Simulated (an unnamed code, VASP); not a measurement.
**Cross-check of SnO2 between VASP and the unnamed code**

Aim: how closely do two programs agree when they are given the same cell, functional and k mesh? The cell is taken from a series of runs on this material, whose earlier steps may have relaxed, scaled, displaced or heated it; both programs get it as it stands.

Program: the unnamed code. Level of theory: plane waves, with VASP 6.6.1 beside it; LDA. Results are calculated unless marked as measured.

**1. Set-up**

Symmetry: I4/m, No. 87, tetragonal system. Conventional cell: a = 10.908 Å, b = 10.908 Å, c = 3.281 Å, α = 90.00°, β = 90.00°, γ = 90.00°. Nearest to Sn lie 6 O at 2.08 to 2.14 Å. O has 3 Sn at 2.08 to 2.13 Å nearest. Nearest to O lie 3 Sn at 2.09 to 2.14 Å. Farther neighbours and most contacts between anions are not listed.

**2. The unnamed code: single point, LDA, pair 1**

The unnamed code runs on its PAW soft_1 files.

A single point takes one fixed geometry, so differences don't come from the geometry; what else differs is listed under the comparison.

input.yaml

```yaml
crystal:
  lattice:
    - [-5.45390965, 5.45390965, 1.640476495]
    - [5.45390965, -5.45390965, 1.640476495]
    - [5.45390965, 5.45390965, -1.640476495]
  atoms:
    - { symbol: Sn, position: [0.3476879984, 0.1625815142, 0.5102695126] }
    - { symbol: Sn, position: [0.8374184858, 0.3476879984, 0.1851064842] }
    - { symbol: Sn, position: [0.1625815142, 0.6523120016, 0.8148935158] }
    - { symbol: Sn, position: [0.6523120016, 0.8374184858, 0.4897304874] }
    - { symbol: O, position: [0.1601587413, 0.4612895613, 0.6214483026] }
    - { symbol: O, position: [0.5387104387, 0.1601587413, 0.6988691799] }
    - { symbol: O, position: [0.4612895613, 0.8398412587, 0.3011308201] }
    - { symbol: O, position: [0.8398412587, 0.5387104387, 0.3785516974] }
    - { symbol: O, position: [0.8398503168, 0.7807491353, 0.6205994521] }
    - { symbol: O, position: [0.2192508647, 0.8398503168, 0.0591011815] }
    - { symbol: O, position: [0.1601496832, 0.2192508647, 0.3794005479] }
    - { symbol: O, position: [0.7807491353, 0.1601496832, 0.9408988185] }
kpoints:
  mp_grid: { grid: [8, 8, 8] }
  band_path:
    path:
      - [0.0, 0.0, 0.0]
      - [-0.5, 0.5, 0.0]
      - [-0.5, 0.5, 0.5]
      - [-0.27261852, -0.27261852, 0.27261852]
      - [-0.72738148, 0.27261852, 0.72738148]
      - [-0.75, 0.25, 0.25]
      - [-0.5, 0.0, 0.5]
      - [-0.522738148, 0.477261852, 0.522738148]
      - [-0.05, 0.05, 0.0]
    npoints: 1
hamiltonian:
  xc: lda
  pseudopotentials: { kind: paw, paw: { folder: soft_1 }, xc_functional: pbe }
scf:
  occupations: { method: fermi_dirac, width: 0.02 }
  n_extra_bands: 8
output:
  eigenvalues: true
  forces: true
  stress: true
```

Run with:

```
dft run input.yaml --threads 2 --pin off --max-ram 92160MiB --backend cuda --events-out ev --progress --plain --runs-dir out --devices 1 --max-vram 13GiB
```

Numbers of over 12 decimals in the logs are rounded to 6 here.

The program printed:

```text
basis.fft_grid_basis auto: the FFT boxes are laid along the combinations [[1, 1, 0], [0, 1, 0], [0, 0, 1]] of the cell's own vectors, 3.281, 7.886 and 7.886 Å long. The dense box has 24×54×54 points. Along the cell's own vectors, as sized, it would have 54×54×54, 2.25 times as many. Of the 8 symmetry operations that the crystal satisfies within crystal.symmetry.tolerance (time reversal apart; of a slab, those that ke [...]
scf.n_extra_bands = 8 over 52 filled bands (N_el = 104.0): the run solves 60 bands
GPUs: using 1 of 1 available (devices: 1).
Engine: dft, x86_64-unknown-linux-gnu
Pseudopotentials: kind: paw
Pseudopotential: Sn, paw, valence charge 14, recommended cutoff 420 eV (normal), soft_1/Sn.paw
Pseudopotential: O, paw, valence charge 6, recommended cutoff 420 eV (normal), soft_1/O.paw
Functional definition: SPW92
  exchange = slater_x
  correlation = pw_c
device memory: the entry about to start is reckoned to put 3.6 GiB on a device that reports 32.3 GiB free (of which the cap on the GPU budget leaves the run 13.0 GiB)
GPU FFT provider: cuFFT
GPU libraries: cuBLAS 13.8.2, cuFFT 12.4.0, cuSOLVER 12.3.4
Crystal: 12 atoms, lattice volume = 195.185 Å³
Basis set: ecut = 420 eV, 3793 PW (Γ), FFT grids on a1+a2, a2, a3
Bands: 60, of which v1, the nominal top of the filled ones, is band 52 counted from 1 (51 counted from 0)
Symmetry: 8 space group operations
Space group: I4/m (ITA 87), of the structure as read, at distance tolerance 5.8e-5 Å
k-points: 78 of 512
Non-local potential: Sn, projectors of the file, l = 0: 2, l = 1: 2, l = 2: 2, l = 3: 1
Non-local potential: O, projectors of the file, l = 0: 2, l = 1: 2, l = 2: 1
PAW form: soft (Blöchl's): semilocal exchange-correlation on the pseudo side does not see the compensation charge
PAW frozen core: Sn, regenerated for the run's functional, and the local potential with it (the file was generated under x = pbe(κ = 0.804, μ = 0.219515), c = pbe(β = 0.066725))
PAW frozen core: O, regenerated for the run's functional, and the local potential with it (the file was generated under x = pbe(κ = 0.804, μ = 0.219515), c = pbe(β = 0.066725))
PAW one-centre angular grid: Sn, 590 points (default); XC on 64 Gauss nodes
PAW one-centre angular grid: O, 110 points (default); XC on 64 Gauss nodes
Initial density: superposition of atomic densities (chi_scale 0.1, normalization cell, long waves kept (reshape's long-wave potential 0.20 eV rms))
Initial wavefunctions: pseudopotential atomic-orbital guess
GPU buffer pool allocated for 69984 grid points (all kernels)
GPU transforms: local potential and band sums: pruned to the plane-wave sphere, on 24×54×54
Functional: x = slater, c = lda
SCF iter   1: F=—  HF=-27960.573560 eV  |F-HF|=—  |Δ(HF+E_count)|=         —  Δρ=5.45e-2  dr2=4.52e0  ethr=3.10e-3  ⟨swp⟩=6.7  Hψ=18515  notcnv=0
preconditioner: auto → Resta (q_TF=auto, 2.457 Å⁻¹)  ε∞=3.3  [insulator: Δε(μ)=1.650 eV  Ē_g=17.882 eV  σ=0.020 eV  W_gap=1.00  n_scr=52 (ndim 8)  ℏωp=27.1 eV  f_vac=0.204  D(μ)=0.00/eV (n_scr^D=0)  ε∞_Penn≈3.3]
SCF iter   2: F=—  HF=-27959.522582 eV  |F-HF|=—  |Δ(HF+E_count)|=    1.05e0  Δρ=2.83e-2  dr2=9.53e-1  ethr=3.10e-3  ⟨swp⟩=2.9  Hψ=9443  notcnv=0  defer=312
SCF iter   3: F=—  HF=-27959.278711 eV  |F-HF|=—  |Δ(HF+E_count)|=   2.44e-1  Δρ=9.06e-3  dr2=1.91e-1  ethr=9.17e-4  ⟨swp⟩=3.0  Hψ=8736  notcnv=0  defer=312
SCF iter   4: F=—  HF=-27959.231954 eV  |F-HF|=—  |Δ(HF+E_count)|=   4.68e-2  Δρ=2.16e-3  dr2=9.47e-3  ethr=1.84e-4  ⟨swp⟩=2.3  Hψ=6918  notcnv=0  defer=312
SCF iter   5: F=—  HF=-27959.234073 eV  |F-HF|=—  |Δ(HF+E_count)|=   2.12e-3  Δρ=1.10e-3  dr2=2.69e-3  ethr=9.11e-6  ⟨swp⟩=2.0  Hψ=6279  notcnv=0  defer=312
SCF iter   6: F=—  HF=-27959.234731 eV  |F-HF|=—  |Δ(HF+E_count)|=   6.58e-4  Δρ=7.89e-4  dr2=1.32e-3  ethr=2.59e-6  ⟨swp⟩=2.0  Hψ=6996  notcnv=0  defer=312
SCF iter   7: F=—  HF=-27959.234540 eV  |F-HF|=—  |Δ(HF+E_count)|=   1.92e-4  Δρ=1.46e-4  dr2=1.10e-4  ethr=1.27e-6  ⟨swp⟩=2.0  Hψ=6045  notcnv=0  defer=312
SCF iter   8: F=—  HF=-27959.234798 eV  |F-HF|=—  |Δ(HF+E_count)|=   2.59e-4  Δρ=4.40e-5  dr2=1.01e-5  ethr=1.06e-7  ⟨swp⟩=2.0  Hψ=6087  notcnv=0  defer=312
SCF iter   9: F=—  HF=-27959.235313 eV  |F-HF|=—  |Δ(HF+E_count)|=   5.15e-4  Δρ=8.53e-6  dr2=2.79e-7  ethr=9.75e-9  ⟨swp⟩=2.2  Hψ=6451  notcnv=0  defer=312
SCF iter  10: F=-27959.235314 eV  HF=-27959.235314 eV  |F-HF|=4.54e-8  |Δ(HF+E_count)|=   1.11e-6  Δρ=1.97e-6  dr2=1.13e-8  ethr=9.62e-11  ⟨swp⟩=15.1  Hψ=24063  notcnv=0
SCF 1 converged in 10 iterations: F = -27959.235314 eV  dr2 = 1.13e-8
  greatest PAW one-centre occupation: 0.997 electrons in one spin orbital (limit 2), on the Sn atom at site 3 (counted from 0), in its partial waves of l = 2
device memory: the entry about to start is reckoned to put 2.2 GiB on a device that reports 33.4 GiB free (of which the cap on the GPU budget leaves the run 13.0 GiB)
NSCF: frozen V_eff on 9 k-points
SCF converged after 10 iterations
Free energy (F): -27959.235314 eV
Harris-Foulkes:  -27959.235314 eV  (|F-HF|=4.54e-8)
Internal energy: -27959.235314 eV  (E = F + TS)
E sigma→0 (E₀):  -27959.235314 eV
Fermi energy:    5.072080 eV
--- Per-component energies (eV) ---
  E_band       = -716.184562
  E_kinetic    = 2015.363791
  E_local      = -11604.052382  (includes V_loc(G=0)·N_el)
  E_nonlocal   = 1032.519820
  E_hartree    = 5277.758620
  E_xc         = -1054.949163
  E_vxc        = -1039.622303  (∫ρ·V_xc dr)
  E_paw        = -18129.175857  (= ΣΔE_a)
  E_vpaw       = -1675.916353  (= ΣTr[D̂ρ^β])
  E_aug_tail   = 0.007523  (compensation charges beyond the density's cutoff)
  E_ewald      = -5499.182601
  E_core_change = 2.474936  (= ΣΔE_core)
  E_smearing   = -0.000000  (= −TS)
  E_closure    = -0.000000  (closes the sum)
  Σ components = -27959.235314   (vs F -27959.235314, Δ=0.00e0)
--- Forces (eV/Å), atoms counted from 1 ---
  atom   1  Sn     0.00258327     0.00070375    -0.00000000
  atom   2  Sn     0.00070375    -0.00258327     0.00000000
  atom   3  Sn    -0.00070375     0.00258327     0.00000000
  atom   4  Sn    -0.00258327    -0.00070375     0.00000000
  atom   5  O     -0.00076617     0.00069538    -0.00000000
  atom   6  O      0.00069538     0.00076617     0.00000000
  atom   7  O     -0.00069538    -0.00076617     0.00000000
  atom   8  O      0.00076617    -0.00069538    -0.00000000
  atom   9  O     -0.00069220    -0.00107745     0.00000000
  atom  10  O     -0.00107745     0.00069220     0.00000000
  atom  11  O      0.00069220     0.00107745    -0.00000000
  atom  12  O      0.00107745    -0.00069220     0.00000000
  max |Σ_I F_I| component: 5.42e-19 eV/Å
--- Stress (GPa, compression-positive) ---
       -7.473347       0.000000       0.000000
       -0.000000      -7.473347       0.000000
        0.000000       0.000000     -12.038934
  P = ⅓ Tr σ = -8.9952 GPa (-89.952 kbar)
--- Band table (eV; the first three rows and the last of 78) ---
  k-point 0: bands = [... 48 lower, 3.7790, 4.0662, 4.1097, 4.1097, 5.6851, 8.6478, 8.6478, 8.9878, ... 4 higher]
  k-point 1: bands = [... 48 lower, 3.7753, 3.9840, 4.1098, 4.1892, 5.8067, 8.4559, 8.6696, 9.1052, ... 4 higher]
  k-point 2: bands = [... 48 lower, 3.7644, 3.8955, 4.1119, 4.2689, 6.1133, 8.1072, 8.7238, 9.2439, ... 4 higher]
  k-point 77: bands = [... 48 lower, 3.7300, 3.7300, 4.1618, 4.3952, 7.6106, 7.6106, 7.9148, 9.3638, ... 4 higher]
```

It took 15 s on 1 × NVIDIA H100 80GB HBM3 (shared by up to 6 runs) with 2 threads of AMD EPYC 7R13 (Zen 3), shared host; peak memory 0.96 GiB.

**3. VASP: single point, LDA, pair 1**

The same cell, functional (in two slightly different forms), mesh and smearing now go to VASP, with its own data sets.

Lines of VASP's logs that name or quote its potential files are left out.

INCAR

```
SYSTEM = SnO2
PREC = Accurate
ENCUT = 600
EDIFF = 1E-06
NELM = 120
ISMEAR = -1
SIGMA = 0.02
LREAL = .FALSE.
ALGO = Normal
GGA = PW92
NBANDS = 64
LORBIT = 11
LWAVE = .FALSE.
LCHARG = .FALSE.
ISIF = 2
LASPH = .TRUE.
GGA_COMPAT = .FALSE.
EFERMI = MIDGAP
KPAR = 2
```

POSCAR

```
SnO2
1.0
   -5.4539096500      5.4539096500      1.6404764950
    5.4539096500     -5.4539096500      1.6404764950
    5.4539096500      5.4539096500     -1.6404764950
Sn O
4 8
Direct
    0.3476879984      0.1625815142      0.5102695126
    0.8374184858      0.3476879984      0.1851064842
    0.1625815142      0.6523120016      0.8148935158
    0.6523120016      0.8374184858      0.4897304874
    0.1601587413      0.4612895613      0.6214483026
    0.5387104387      0.1601587413      0.6988691800
    0.4612895613      0.8398412587      0.3011308201
    0.8398412587      0.5387104387      0.3785516974
    0.8398503168      0.7807491353      0.6205994521
    0.2192508647      0.8398503168      0.0591011815
    0.1601496832      0.2192508647      0.3794005479
    0.7807491353      0.1601496832      0.9408988185
```

KPOINTS

```
Automatic mesh
0
Gamma
8 8 8
0 0 0
```

Potentials, in the order of the species: Sn_d and O (LDA family, release 64).

Run with:

```
mpirun -np 2 vasp_std
```

The program printed:

```text
[banner, memory and clock lines left out]
running    2 mpi-ranks, on    1 nodes
 distrk:  each k-point on    1 cores,    2 groups
 distr:  one band on    1 cores,    1 groups

 POSCAR found type information on POSCAR SnO
 POSCAR found :  2 types and      12 ions
|                                                                             |
|               ----> ADVICE to this user running VASP <----                  |
|                                                                             |
|     You enforced a specific xc type in the INCAR file but a different       |
|     [... a line on the potential file left out ...]
|     I HOPE YOU KNOW WHAT YOU ARE DOING!                                     |
|                                                                             |

 LDA part: xc-table for (Slater(with rela. corr.)+PW92), standard interpolation
 POSCAR, INCAR and KPOINTS ok, starting setup
 FFT: planning ... GRIDC
 FFT: planning ... GRID_SOFT
 FFT: planning ... GRID
 WAVECAR not read
 entering main loop
       N       E                     dE             d eps       ncg     rms          rms(c)
DAV:   1     0.164648175787E+04    0.16465E+04   -0.53215E+04 11672   0.254E+03
DAV:   2     0.265501514991E+03   -0.13810E+04   -0.13119E+04 10760   0.801E+02
DAV:   3    -0.645904641881E+02   -0.33009E+03   -0.32234E+03 11056   0.283E+02
DAV:   4    -0.941387085872E+02   -0.29548E+02   -0.29221E+02 12360   0.937E+01
DAV:   5    -0.950567394301E+02   -0.91803E+00   -0.91513E+00 11728   0.172E+01    0.213E+01
DAV:   6    -0.829231337973E+02    0.12134E+02   -0.44569E+01 16056   0.728E+01    0.804E+00
DAV:   7    -0.830410299390E+02   -0.11790E+00   -0.50536E+00 11096   0.946E+00    0.459E+00
DAV:   8    -0.828884345387E+02    0.15260E+00   -0.84812E-01 14912   0.545E+00    0.126E+00
DAV:   9    -0.828420128572E+02    0.46422E-01   -0.17769E-01 15120   0.393E+00    0.181E-01
DAV:  10    -0.828437114343E+02   -0.16986E-02   -0.16013E-02 11424   0.704E-01    0.124E-01
DAV:  11    -0.828438969076E+02   -0.18547E-03   -0.82538E-04 14768   0.182E-01    0.471E-02
DAV:  12    -0.828439067710E+02   -0.98634E-05   -0.21518E-04 14904   0.105E-01    0.173E-02
DAV:  13    -0.828439147395E+02   -0.79685E-05   -0.51571E-05 14736   0.499E-02    0.925E-03
DAV:  14    -0.828439179886E+02   -0.32491E-05   -0.33622E-06  9112   0.137E-02    0.486E-03
DAV:  15    -0.828439197728E+02   -0.17842E-05   -0.36409E-06  9472   0.124E-02    0.172E-03
DAV:  16    -0.828439199249E+02   -0.15217E-06   -0.69151E-07  6848   0.699E-03
   1 F= -.82843920E+02 E0= -.82843920E+02  d E =-.603601E-15
```

Parts of OUTCAR (step 3):

```text
ion  position               nearest neighbor table
   1  0.348  0.163  0.510-   6 2.08   9 2.09   9 2.09   8 2.13   8 2.13  11 2.14   4 3.30   4 3.30

  LATTYP: Found a body centered tetragonal cell.
 ALAT       =    10.9078193000
 C/A-ratio  =     0.3007890853

 Subroutine GETGRP returns: Found  8 space group operations
 (whereof  8 operations were pure point group operations)

The static configuration has the point symmetry C_4h.

 Found     78 irreducible k-points:

   k-points           NKPTS =     78   k-points in BZ     NKDIM =     78   number of bands    NBANDS=     64

   dimension x,y,z NGX =    64 NGY =   64 NGZ =   64
   dimension x,y,z NGXF=   128 NGYF=  128 NGZF=  128

   ENCUT  =  600.0 eV  44.10 Ry    6.64 a.u.  15.75 15.75 15.75*2*pi/ulx,y,z

   NELECT =     104.0000    total number of electrons

 k-points in reciprocal lattice and weights: Automatic mesh
   0.00000000  0.00000000  0.00000000       0.002
   0.12500000 -0.00000000  0.00000000       0.016
   0.25000000 -0.00000000  0.00000000       0.016
   0.37500000 -0.00000000  0.00000000       0.016
   0.50000000 -0.00000000  0.00000000       0.008
   0.12500000  0.12500000  0.00000000       0.016
   0.25000000  0.12500000  0.00000000       0.016
  -0.12500000 -0.25000000  0.00000000       0.016
   0.37500000  0.12500000  0.00000000       0.016
[...]
-0.37500000 -0.37500000  0.37500000       0.004
   0.50000000  0.50000000  0.50000000       0.002

 average (electrostatic) potential at core
       1-103.0265       2-103.0265       3-103.0265       4-103.0265       5 -72.7672
       6 -72.7672       7 -72.7672       8 -72.7672       9 -72.3662      10 -72.3662
      11 -72.3662      12 -72.3662

 E-fermi :   2.5963

 k-point     1 :       0.0000    0.0000    0.0000
  band No.  band energies     occupation
    ...
     48       1.1552      2.00000
     49       1.3283      2.00000
     50       1.6075      2.00000
     51       1.6625      2.00000
     52       1.6625      2.00000
     53       3.2436      0.00000
     54       6.2034      0.00000
     55       6.2034      0.00000
     56       6.5500      0.00000
     57       8.3397      0.00000
    ...

 k-point     2 :       0.1250   -0.0000    0.0000
  band No.  band energies     occupation
    ...
     48       1.2912      2.00000
     49       1.3274      2.00000
     50       1.5581      2.00000
     51       1.7723      2.00000
     52       1.7860      2.00000
     53       4.0551      0.00000
     54       6.4298      0.00000
     55       6.5188      0.00000
     56       6.8833      0.00000
     57       8.7245      0.00000
    ...

 k-point     3 :       0.2500   -0.0000    0.0000
  band No.  band energies     occupation
    ...
     48       1.3253      2.00000
     49       1.4353      2.00000
     50       1.4941      2.00000
     51       1.8273      2.00000
     52       1.8374      2.00000
     53       5.4685      0.00000
     54       6.8261      0.00000
     55       7.0260      0.00000
     56       7.4433      0.00000
     57       9.3295      0.00000
    ...

  Total       -8.5908203     -8.5908203    -13.7536814     -0.0000001     -0.0000000      0.0000000
  in kB      -70.5178943    -70.5178943   -112.8973270     -0.0000006     -0.0000000      0.0000000
  external PRESSURE =     -84.6443718 kB  Pullay stress =       0.0000000 kB

  energy-cutoff  :      600.00
  volume of cell :      195.18
      direct lattice vectors                 reciprocal lattice vectors
    -5.453909650  5.453909650  1.640476495     0.000000000  0.091677353  0.304789493
     5.453909650 -5.453909650  1.640476495     0.091677353  0.000000000  0.304789493
     5.453909650  5.453909650 -1.640476495     0.091677353  0.091677353  0.000000000

 POSITION                                       TOTAL-FORCE (eV/Angst)
 -----------------------------------------------------------------------------------
      1.77341      3.79252      0.00000        -0.015547      0.000463      0.000000
     -1.66139      3.68050      1.64048         0.000463      0.015547      0.000000
      7.11530      1.77341      0.00000        -0.000463     -0.015547      0.000000
      3.68050      1.66139      1.64048         0.015547     -0.000463      0.000000
      5.03166      1.74698      0.00000         0.003220     -0.004747      0.000000
      1.74698      5.87616      0.00000        -0.004747     -0.003220     -0.000000
      3.70693     -0.42225      1.64048         0.004747      0.003220      0.000000
      0.42225      3.70693      1.64048        -0.003220      0.004747     -0.000000
      3.06236      3.70703      1.64048         0.051919      0.030785     -0.000000
      3.70703     -3.06236      1.64048         0.030785     -0.051919      0.000000
      2.39155      1.74688      0.00000        -0.051919     -0.030785      0.000000
      1.74688      8.51627     -0.00000        -0.030785      0.051919     -0.000000
 -----------------------------------------------------------------------------------
    total drift:                               -0.000001     -0.000000      0.000000

  FREE ENERGIE OF THE ION-ELECTRON SYSTEM (eV)
  ---------------------------------------------------
  free  energy   TOTEN  =       -82.8439199249 eV

  energy  without entropy=      -82.8439199249  energy(sigma->0) =      -82.84391992

 total charge
# of ion       s       p       d       tot
------------------------------------------
    1        0.911   1.039  10.308  12.258
    2        0.911   1.039  10.308  12.258
    3        0.911   1.039  10.308  12.258
    4        0.911   1.039  10.308  12.258
    5        1.548   3.432   0.000   4.980
    6        1.548   3.432   0.000   4.980
    7        1.548   3.432   0.000   4.980
    8        1.548   3.432   0.000   4.980
    9        1.559   3.427   0.000   4.986
   10        1.559   3.427   0.000   4.986
   11        1.559   3.427   0.000   4.986
   12        1.559   3.427   0.000   4.986
--------------------------------------------------
tot         16.071  31.593  41.231  88.895

[... 3 further parts left out ...]
```

The run ends at a pressure of -8.46 GPa, with forces up to 0.060 eV/Å.

**4. Comparison**

Known differences besides the potentials themselves: the cutoff is 420 eV in the unnamed code and 600 eV in VASP; VASP's log shows a relativistic correction to its local exchange, the unnamed code's none. Total energies have different zeros and are not compared.

Both answers:

```csv
quantity,unnamed code,VASP,difference
pressure (GPa),-9.00,-8.46,-0.53
gap on the k mesh (eV),1.290,1.294,-0.005
```

Forces on 7 of the 12 atoms, those with the largest forces and the largest differences (eV/Å; atoms numbered as in POSCAR):

```csv
atom,"unnamed code x, y, z","VASP x, y, z"
Sn1,"0.003, 0.001, 0.000","-0.016, 0.000, 0.000"
Sn2,"0.001, -0.003, 0.000","0.000, 0.016, 0.000"
Sn3,"-0.001, 0.003, 0.000","0.000, -0.016, 0.000"
O9,"-0.001, -0.001, 0.000","0.052, 0.031, 0.000"
O10,"-0.001, 0.001, 0.000","0.031, -0.052, 0.000"
O11,"0.001, 0.001, 0.000","-0.052, -0.031, 0.000"
O12,"0.001, -0.001, 0.000","-0.031, 0.052, 0.000"
```

The forces differ by 21 meV/Å r.m.s., where the r.m.s. force is 0.001 eV/Å in the unnamed code and 0.021 eV/Å in VASP: the atoms lie near their places of rest in the unnamed code, so a percentage would say little (all taken over all components). A gap on the mesh is an upper bound, since the band edges may lie between its points.

(Part 1 of 2 ends here.)

[Lines on the potential files, build, host, timing and source positions are cut from VASP's logs without a mark.]

[Logs are printed without paths, hosts, clocks, repeated set-up lines and the standing remarks that a program may print on its own settings, such as how far it seeks lower states.]

[Hosts, paths, dates, database ids (printed as entryN), source tags and the programs' standing remarks are cut or masked in the printed files.]

[VASP runs that did not converge can be left out without a line of their own.]
